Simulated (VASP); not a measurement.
# NaWO3 in VASP: a series of runs, part 2 of 2

VASP 6.6.1. The steps go on from the part before.

## Step 4: Single point, r2SCAN (strain -0.080 along x and y, -0.040 along z)

POSCAR reads:

```
NaWO3
1.0
    3.5420000000      0.0000000000      0.0000000000
    0.0000000000      3.5420000000      0.0000000000
    0.0000000000      0.0000000000      3.6960000000
Na W O
1 1 3
Direct
    0.0000000000      0.0000000000      0.0000000000
    0.5000000000      0.5000000000      0.5000000000
    0.5000000000      0.5000000000      0.0000000000
    0.0000000000      0.5000000000      0.5000000000
    0.5000000000      0.0000000000      0.5000000000
```

INCAR.step1 reads:

```
PREC     = Accurate       # precision mode
ENCUT    = 520            # plane-wave cutoff, eV
ISMEAR   = 0              # smearing method
SIGMA    = 0.15           # smearing width, eV
LREAL    = F              # projectors in reciprocal space
LASPH    = T              # aspherical terms in the spheres
NELM     = 100            # most SCF steps
NBANDS   = 28             # bands
GGA      = PE             # functional
ALGO     = Normal         # electronic algorithm
EDIFF    = 1E-4           # SCF threshold, eV
LWAVE    = T              # write WAVECAR
LCHARG   = F              # write CHGCAR
```

INCAR.step2 reads:

```
PREC     = Accurate       # precision mode
ENCUT    = 520            # plane-wave cutoff, eV
EDIFF    = 1E-6           # SCF threshold, eV
ISMEAR   = 0              # smearing method
SIGMA    = 0.15           # smearing width, eV
LREAL    = F              # projectors in reciprocal space
LASPH    = T              # aspherical terms in the spheres
NELM     = 100            # most SCF steps
ALGO     = Normal         # electronic algorithm
ISIF     = 2              # what is computed and relaxed
LWAVE    = F              # write WAVECAR
LCHARG   = F              # write CHGCAR
METAGGA  = R2SCAN         # meta-GGA
LMIXTAU  = T            
NBANDS   = 28             # bands
ISTART   = 1
```

KPOINTS reads:

```
Automatic mesh
0
Gamma
  12 12 12
```

Potentials or basis: VASP PAW PBE potentials, release 64 (Na_pv, W_sv, O).

The run is started by

```bash
cat potpaw_PBE.64/Na_pv/POTCAR potpaw_PBE.64/W_sv/POTCAR potpaw_PBE.64/O/POTCAR > POTCAR
cp INCAR.step1 INCAR
mpirun -np 1 vasp_std > vasp.out
cp INCAR.step2 INCAR
mpirun -np 1 vasp_std > vasp.out
```

OUTCAR:

```text
PREC = Accurate
   ENCUT = 520
   EDIFF = 1E-6
   ISMEAR = 0
   LREAL = F
   LASPH = T
   NELM = 100
   ISIF = 2
   METAGGA = R2SCAN
   ISTART = 1

 ion  position               nearest neighbor table
   1  0.000  0.000  0.000-   2 3.11   2 3.11   2 3.11   2 3.11   2 3.11   2 3.11   2 3.11   2 3.11

   2  0.500  0.500  0.500-   4 1.77   5 1.77   5 1.77   4 1.77   3 1.85   3 1.85   1 3.11   1 3.11
                             1 3.11   1 3.11   1 3.11   1 3.11   1 3.11   1 3.11
   3  0.500  0.500  0.000-   2 1.85   2 1.85
   4  0.000  0.500  0.500-   2 1.77   2 1.77
   5  0.500  0.000  0.500-   2 1.77   2 1.77

  LATTYP: Found a simple tetragonal cell.
 ALAT       =     3.5420000000
 C/A-ratio  =     1.0434782609

  Lattice vectors:

 A1 = (   3.5420000000,   0.0000000000,   0.0000000000)
 A2 = (   0.0000000000,   3.5420000000,   0.0000000000)
 A3 = (   0.0000000000,   0.0000000000,   3.6960000000)

Analysis of symmetry for initial positions (statically):
=====================================================================
 Subroutine PRICEL returns:
[... 178 lines left out ...]
 E-fermi :   9.2499     XC(G=0): -12.9083

 val. band max:        9.2447843020   @ k =   0.5000   0.1667   0.1667
 cond. band min:       9.2500931495   @ k =   0.2500   0.0000   0.2500
 fundamental gap:      0.0053088475
 Fermi energy:         9.2499304801

 k-point     1 :       0.0000    0.0000    0.0000
  band No.  band energies     occupation
      1     -68.9142      2.00000
      2     -33.0267      2.00000
      3     -33.0267      2.00000
      4     -32.8011      2.00000
      5     -17.5512      2.00000
      6     -17.5251      2.00000
[... 733 lines left out ...]
     27      19.4211      0.00000
     28      22.4026      0.00000

 [... further k-points ...]

------------------------ aborting loop because EDIFF is reached ----------------------------------------

  FORCE on cell =-STRESS in cart. coord.  units (eV):
  Direction    XX          YY          ZZ          XY          YZ          ZX
  --------------------------------------------------------------------------------------
  -------------------------------------------------------------------------------------
  Total       30.5409588     30.5409588     18.5771810      0.0000000     -0.0000000      0.0000000
  in kB     1055.2714111   1055.2714111    641.8910479      0.0000000     -0.0000000      0.0000000
  external PRESSURE =     917.4779567 kB  Pullay stress =       0.0000000 kB

 VOLUME and BASIS-vectors are now :
 -----------------------------------------------------------------------------
  energy-cutoff  :      520.00
  volume of cell :       46.37
      direct lattice vectors                 reciprocal lattice vectors
     3.542000000  0.000000000  0.000000000     0.282326369  0.000000000  0.000000000
     0.000000000  3.542000000  0.000000000     0.000000000  0.282326369  0.000000000
     0.000000000  0.000000000  3.696000000     0.000000000  0.000000000  0.270562771

 POSITION                                       TOTAL-FORCE (eV/Angst)
 -----------------------------------------------------------------------------------
      0.00000      0.00000      0.00000         0.000000      0.000000      0.000000
      1.77100      1.77100      1.84800         0.000000      0.000000      0.000000
      1.77100      1.77100      0.00000         0.000000      0.000000      0.000000
      0.00000      1.77100      1.84800         0.000000      0.000000      0.000000
      1.77100      0.00000      1.84800         0.000000      0.000000      0.000000
 -----------------------------------------------------------------------------------
    total drift:                                0.000000      0.000000      0.000000

  FREE ENERGIE OF THE ION-ELECTRON SYSTEM (eV)
  ---------------------------------------------------
  free  energy   TOTEN  =       -81.2421506918 eV

  energy  without entropy=      -81.2333683236  energy(sigma->0) =      -81.23775951
```

OUTCAR.step1:

```text
PREC = Accurate
   ENCUT = 520
   ISMEAR = 0
   LREAL = F
[... 980 lines left out ...]
      1.77100      1.77100      1.84800         0.000000      0.000000      0.000000
      1.77100      1.77100      0.00000         0.000000      0.000000      0.000000
      0.00000      1.77100      1.84800         0.000000      0.000000      0.000000
      1.77100      0.00000      1.84800         0.000000      0.000000      0.000000
 -----------------------------------------------------------------------------------
    total drift:                                0.000000      0.000000      0.000000

  FREE ENERGIE OF THE ION-ELECTRON SYSTEM (eV)
  ---------------------------------------------------
  free  energy   TOTEN  =       -36.3059812986 eV

  energy  without entropy=      -36.2973119131  energy(sigma->0) =      -36.30164661
```

OSZICAR.step1:

```text
N       E                     dE             d eps       ncg     rms          rms(c)
DAV:   1     0.449139643517E+03    0.44914E+03   -0.21873E+04 11672   0.171E+03
DAV:   2    -0.855083423550E+01   -0.45769E+03   -0.44007E+03 11884   0.498E+02
DAV:   3    -0.427477716530E+02   -0.34197E+02   -0.33762E+02 12584   0.137E+02
DAV:   4    -0.433783600905E+02   -0.63059E+00   -0.62921E+00 12988   0.194E+01
DAV:   5    -0.433859277199E+02   -0.75676E-02   -0.75665E-02 12640   0.226E+00    0.709E+01
DAV:   6    -0.364275342883E+02    0.69584E+01   -0.20841E+01 13104   0.469E+01    0.253E+01
DAV:   7    -0.363549043051E+02    0.72630E-01   -0.10984E+00 12356   0.790E+00    0.160E+01
DAV:   8    -0.363126509927E+02    0.42253E-01   -0.78081E-02 14432   0.319E+00    0.506E+00
DAV:   9    -0.363057528966E+02    0.68981E-02   -0.93819E-03 13580   0.914E-01    0.106E-01
DAV:  10    -0.363059801659E+02   -0.22727E-03   -0.52317E-04 12480   0.205E-01    0.167E-01
DAV:  11    -0.363059812986E+02   -0.11327E-05   -0.48773E-05  9324   0.659E-02
   1 F= -.36305981E+02 E0= -.36301647E+02  d E =-.866939E-02
```

It took 18 min on 1 thread of Intel Xeon 8259CL, shared host; peak memory 0.34 GiB.

What came out:

* Free energy: -81.2422 eV
* Pressure: 91.7 GPa
* Band gap on the k mesh: zero (an odd number of electrons rules out a gap without spin polarisation)

Caveat: the cell differs from its parent crystal (strain -0.080 along x and y, -0.040 along z); the stress differs along the axes, from 64 to 106 GPa; the PAW data sets were made with another functional, which shifts forces and pressure a little; spin-orbit coupling is left out, which moves the levels of the heavy elements; an odd number of electrons without spin polarisation forces a metal; a magnetic or distorted state may lie lower.

## Step 5: The runs side by side

| cell | gap on the mesh (eV) | pressure (GPa) |
| --- | --- | --- |
| a = 3.542 Å, 5 atoms | none | 116.8 |
| a = 4.158 Å, 5 atoms | none | -29.4 |
| a = 3.542, b = 3.542, c = 3.696 Å, 5 atoms | none | 91.7 |

Alike in all rows: task single point; level r2SCAN; potentials or basis VASP PAW PBE potentials, release 64 (Na_pv, W_sv, O); no spin polarisation; k mesh 12 × 12 × 12; cutoff (eV) 520; smearing gaussian 0.15 eV.

Caveats: the PAW data sets were made with another functional, which shifts forces and pressure a little; spin-orbit coupling is left out, which moves the levels of the heavy elements; an odd number of electrons without spin polarisation forces a metal; a magnetic or distorted state may lie lower; the cell stands under pressure (at least some runs); the cell stands under tension (at least some runs); the stress differs along the axes, from 64 to 106 GPa (at least some runs).

Absolute energies hang on the potentials; compare differences alone.

The gap in the log of VASP goes by the Fermi energy; the results here count the filled bands.